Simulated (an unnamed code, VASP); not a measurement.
# Cross-check of HgSe (Tiemannite) between VASP and the unnamed code

Wanted: the spread between two codes on one cell, functional and k mesh. The cell is taken from a series of VASP runs on this material, whose earlier steps may have relaxed, scaled or displaced it; both programs get it as it stands.

Calculated with the unnamed code; plane waves, with VASP 6.6.1 beside it; relaxation of cell and atoms at PBEsol, spin-orbit coupling.

### Step 1. Set-up

Symmetry: F-43m, No. 216, cubic system. Conventional cell: a = 6.144 Å, b = 6.144 Å, c = 6.144 Å, α = 90.00°, β = 90.00°, γ = 90.00°. Hg has 4 Se at 2.66 Å nearest. Nearest to Se lie 4 Hg at 2.66 Å. Farther neighbours and most contacts between anions are not listed.

### Step 2. VASP: relaxation of cell and atoms, PBEsol, spin-orbit coupling

The relaxed volume is the usual yardstick between codes: its relative difference is about their pressure difference at one cell divided by the bulk modulus.

Lines of VASP's logs that name or quote its potential files are left out.

INCAR

```
SYSTEM = HgSe
PREC = Accurate
ENCUT = 450
EDIFF = 1E-06
NELM = 100
ISMEAR = 1
SIGMA = 0.15
LREAL = .FALSE.
ALGO = Normal
GGA = PS
LNONCOLLINEAR = .TRUE.
MAGMOM = 0 0 0 0 0 0
NBANDS = 30
GGA_COMPAT = .FALSE.
LASPH = .TRUE.
LSORBIT = .TRUE.
LORBIT = 11
LWAVE = .FALSE.
LCHARG = .FALSE.
KPAR = 4
IBRION = 2
NSW = 50
ISIF = 3
EDIFFG = -0.004
```

POSCAR

```
HgSe
1.0
    0.0000000000      3.0721207708      3.0721207708
    3.0721207708      0.0000000000      3.0721207708
    3.0721207708      3.0721207708      0.0000000000
Hg Se
1 1
Direct
    0.0000000000      0.0000000000      0.0000000000
    0.7500000000      0.7500000000      0.7500000000
```

KPOINTS

```
Automatic mesh
0
Gamma
10 10 10
0 0 0
```

Potentials, in the order of the species: Hg and Se (PBE family, release 64).

Launch:

```sh
$ mpirun -np 4 vasp_ncl
```

Numbers of over 12 decimals in the logs are rounded to 6 here.

Output:

```text
[banner, memory and clock lines left out]
running    4 mpi-ranks, on    1 nodes
 distrk:  each k-point on    1 cores,    4 groups
 distr:  one band on    1 cores,    1 groups

 POSCAR found type information on POSCAR HgSe
 POSCAR found :  2 types and       2 ions
|                                                                             |
|               ----> ADVICE to this user running VASP <----                  |
|                                                                             |
|     You enforced a specific xc type in the INCAR file but a different       |
|     [... a line on the potential file left out ...]
|     I HOPE YOU KNOW WHAT YOU ARE DOING!                                     |
|                                                                             |

 LDA part: xc-table for (Slater+PW92), standard interpolation
 POSCAR, INCAR and KPOINTS ok, starting setup
 FFT: planning ... GRIDC
 FFT: planning ... GRID_SOFT
 FFT: planning ... GRID
 WAVECAR not read
 entering main loop
       N       E                     dE             d eps       ncg     rms          rms(c)
DAV:   1     0.114523607610E+03    0.11452E+03   -0.75973E+03  4396   0.955E+02
DAV:   2     0.395234276290E+00   -0.11413E+03   -0.10828E+03  4868   0.255E+02
DAV:   3    -0.538365676797E+01   -0.57789E+01   -0.57320E+01  5128   0.573E+01
DAV:   5    -0.542321044124E+01   -0.21035E-03   -0.21035E-03  5120   0.325E-01    0.905E+00
DAV:   6    -0.512741156635E+01    0.29580E+00   -0.46349E-01  5588   0.110E+01    0.683E+00
DAV:   7    -0.511940256915E+01    0.80090E-02   -0.17231E-01  4878   0.302E+00    0.294E+00
DAV:   8    -0.511662076329E+01    0.27818E-02   -0.22316E-02  4890   0.198E+00    0.841E-01
DAV:   9    -0.511637409653E+01    0.24667E-03   -0.10520E-03  5100   0.375E-01    0.133E-01
DAV:  10    -0.511628616616E+01    0.87930E-04   -0.78671E-04  4788   0.404E-01    0.434E-02
DAV:  11    -0.511627772516E+01    0.84410E-05   -0.10993E-04  4914   0.151E-01    0.248E-02
DAV:  12    -0.511628262394E+01   -0.48988E-05   -0.26046E-05  4842   0.554E-02    0.231E-02
DAV:  13    -0.511628174613E+01    0.87781E-06   -0.31551E-06  4962   0.227E-02
   1 F= -.51162817E+01 E0= -.51163542E+01  d E =-.511628E+01  mag=    -0.0000     0.0000    -0.0000
 curvature:   0.00 expect dE= 0.000E+00 dE for cont linesearch  0.000E+00
 trial: gam= 0.00000 g(F)=  0.278E-47 g(S)=  0.111E-02 ort = 0.000E+00 (trialstep = 0.100E+01)
 search vector abs. value=  0.111E-02
 bond charge predicted
       N       E                     dE             d eps       ncg     rms          rms(c)
DAV:   1    -0.512960235646E+01   -0.13320E-01   -0.24289E-01  4776   0.583E+00    0.828E-01
DAV:   2    -0.511794848329E+01    0.11654E-01   -0.24912E-02  4734   0.241E+00    0.309E-01
DAV:   3    -0.511674442178E+01    0.12041E-02   -0.36324E-03  4890   0.593E-01    0.307E-01
DAV:   4    -0.511665313957E+01    0.91282E-04   -0.20785E-04  4818   0.154E-01    0.160E-01
DAV:   5    -0.511662419953E+01    0.28940E-04   -0.45422E-05  4782   0.522E-02    0.222E-02
DAV:   6    -0.511662214402E+01    0.20555E-05   -0.22567E-05  5280   0.705E-02    0.103E-02
DAV:   7    -0.511662238085E+01   -0.23682E-06   -0.70958E-06  4926   0.345E-02
   2 F= -.51166224E+01 E0= -.51166924E+01  d E =-.340635E-03  mag=    -0.0000    -0.0000     0.0000
 trial-energy change:   -0.000341  1 .order   -0.000356   -0.001110    0.000399
 step:   0.7237(harm=  0.7356)  dis= 0.00000  next Energy=    -5.116678 (dE=-0.396E-03)
 bond charge predicted
       N       E                     dE             d eps       ncg     rms          rms(c)
DAV:   1    -0.511767192140E+01   -0.10498E-02   -0.18621E-02  4764   0.162E+00    0.237E-01
DAV:   2    -0.511678774064E+01    0.88418E-03   -0.18934E-03  4734   0.658E-01    0.885E-02
DAV:   3    -0.511669263147E+01    0.95109E-04   -0.26895E-04  4890   0.164E-01    0.871E-02
DAV:   4    -0.511668327119E+01    0.93603E-05   -0.15798E-05  4854   0.410E-02    0.455E-02
DAV:   5    -0.511667967378E+01    0.35974E-05   -0.33121E-06  4806   0.151E-02    0.656E-03
DAV:   6    -0.511667912038E+01    0.55340E-06   -0.17222E-06  4232   0.194E-02
   3 F= -.51166791E+01 E0= -.51167498E+01  d E =-.397374E-03  mag=    -0.0000    -0.0000    -0.0000
 curvature:  -0.37 expect dE=-0.137E-05 dE for cont linesearch -0.137E-05
 trial: gam=-0.05463 g(F)=  0.659E-46 g(S)=  0.373E-05 ort = 0.644E-04 (trialstep = 0.945E+00)
 search vector abs. value=  0.127E-07
 reached required accuracy - stopping structural energy minimisation
```

Parts of OUTCAR (step 2):

```text
ion  position               nearest neighbor table
   1  0.000  0.000  0.000-   2 2.66   2 2.66   2 2.66   2 2.66
   2  0.750  0.750  0.750-   1 2.66   1 2.66   1 2.66   1 2.66

  LATTYP: Found a face centered cubic cell.
 ALAT       =     6.1442415416

 Subroutine GETGRP returns: Found 24 space group operations
 (whereof 24 operations were pure point group operations)

The static configuration has the point symmetry T_d .

 Found     73 irreducible k-points:

   k-points           NKPTS =     73   k-points in BZ     NKDIM =     73   number of bands    NBANDS=     30

   dimension x,y,z NGX =    30 NGY =   30 NGZ =   30
   dimension x,y,z NGXF=    60 NGYF=   60 NGZF=   60

   ENCUT  =  450.0 eV  33.07 Ry    5.75 a.u.   7.51  7.51  7.51*2*pi/ulx,y,z

   NELECT =      18.0000    total number of electrons

 k-points in reciprocal lattice and weights: Automatic mesh
   0.00000000  0.00000000  0.00000000       0.001
   0.10000000  0.00000000  0.00000000       0.004
  -0.10000000  0.00000000  0.00000000       0.004
   0.20000000  0.00000000  0.00000000       0.004
  -0.20000000  0.00000000  0.00000000       0.004
   0.30000000  0.00000000  0.00000000       0.004
  -0.30000000  0.00000000  0.00000000       0.004
   0.40000000  0.00000000  0.00000000       0.004
  -0.40000000  0.00000000  0.00000000       0.004
[...]
-0.30000000  0.40000000  0.20000000       0.024
  -0.30000000  0.50000000  0.20000000       0.012

 average (electrostatic) potential at core
       1 -41.3488       2 -56.6626

 E-fermi :   1.4668

 k-point     1 :       0.0000    0.0000    0.0000
  band No.  band energies     occupation
    ...
     16       1.2352      1.02566
     17       1.4603      0.53626
     18       1.4603      0.53626
     19       1.4603      0.53625
     20       1.4603      0.53625
     21       5.9253      0.00000
     22       5.9253      0.00000
     23       7.2167      0.00000
     24       7.2167      0.00000
     25       7.2167      0.00000
    ...

 k-point     2 :       0.1000    0.0000    0.0000
  band No.  band energies     occupation
    ...
     14      -0.2686      1.00000
     15       1.1876      1.01219
     16       1.1876      1.01219
     17       1.3222      1.02097
     18       1.3991      0.84211
     19       1.8109     -0.00276
     20       1.8109     -0.00276
     21       5.9907      0.00000
     22       5.9907      0.00000
     23       7.0091      0.00000
    ...

 k-point     3 :      -0.1000    0.0000    0.0000
  band No.  band energies     occupation
    ...
     14      -0.2686      1.00000
     15       1.1876      1.01219
     16       1.1876      1.01219
     17       1.3222      1.02097
     18       1.3991      0.84211
     19       1.8109     -0.00276
     20       1.8109     -0.00276
     21       5.9907      0.00000
     22       5.9907      0.00000
     23       7.0091      0.00000
    ...

  Total       -0.0071826     -0.0071826     -0.0071826      0.0000000      0.0000000      0.0000000
  in kB       -0.1997422     -0.1997422     -0.1997422      0.0000000      0.0000000      0.0000000
  external PRESSURE =      -0.1997422 kB  Pullay stress =       0.0000000 kB

  energy-cutoff  :      450.00
  volume of cell :       57.61
      direct lattice vectors                 reciprocal lattice vectors
    -0.000000000  3.065478071  3.065478071    -0.163106696  0.163106696  0.163106696
     3.065478071 -0.000000000  3.065478071     0.163106696 -0.163106696  0.163106696
     3.065478071  3.065478071 -0.000000000     0.163106696  0.163106696 -0.163106696

 POSITION                                       TOTAL-FORCE (eV/Angst)
 -----------------------------------------------------------------------------------
      0.00000      0.00000      0.00000         0.000000      0.000000      0.000000
      4.59822      4.59822      4.59822        -0.000000     -0.000000     -0.000000
 -----------------------------------------------------------------------------------
    total drift:                               -0.000000     -0.000000     -0.000000

  FREE ENERGIE OF THE ION-ELECTRON SYSTEM (eV)
  ---------------------------------------------------
  free  energy   TOTEN  =        -5.1166791204 eV

  energy  without entropy=       -5.1168911731  energy(sigma->0) =       -5.11674980

 reached required accuracy - stopping structural energy minimisation

 Spin-Orbit-Coupling matrix elements
 Ion:    1  E_soc:     -0.5746430
 Ion:    2  E_soc:     -0.0472727

 total charge
# of ion       s       p       d       tot
------------------------------------------
    1        0.711   0.409   9.380  10.500
    2        1.466   2.278   0.035   3.778
--------------------------------------------------
tot          2.176   2.687   9.415  14.278

 magnetization (x)
# of ion       s       p       d       tot
------------------------------------------
    1       -0.000   0.000   0.000   0.000
    2       -0.000   0.000  -0.000  -0.000
--------------------------------------------------
tot         -0.000   0.000   0.000   0.000

 magnetization (y)
# of ion       s       p       d       tot
------------------------------------------
    1        0.000  -0.000   0.000  -0.000
    2       -0.000   0.000   0.000  -0.000
--------------------------------------------------
tot          0.000  -0.000   0.000  -0.000

 magnetization (z)
# of ion       s       p       d       tot
------------------------------------------
    1       -0.000  -0.000   0.000  -0.000
    2       -0.000  -0.000  -0.000  -0.000
--------------------------------------------------
tot         -0.000  -0.000   0.000  -0.000

[... 3 further parts left out ...]
```

CONTCAR:

```
HgSe
   1.00000000000000
    -0.0000000000000000    3.0654780712902046    3.0654780712902046
     3.0654780712902046   -0.0000000000000000    3.0654780712902046
     3.0654780712902046    3.0654780712902046   -0.0000000000000000
  Hg              Se
     1     1
Direct
     0.0000000000000000    0.0000000000000000    0.0000000000000000
     0.7500000000000000    0.7500000000000000    0.7500000000000000
```

The run keeps the 24 symmetry operations of its start, so it cannot find a distortion of lower symmetry.

[end of part 1 of 2]

[Lines on the potential files, build, host, timing and source positions are cut from VASP's logs without a mark.]

[Logs are printed without paths, hosts, clocks, repeated set-up lines and the standing remarks that a program may print on its own settings, such as how far it seeks lower states.]

[Hosts, paths, dates, database ids (printed as entryN), source tags and the programs' standing remarks are cut or masked in the printed files.]
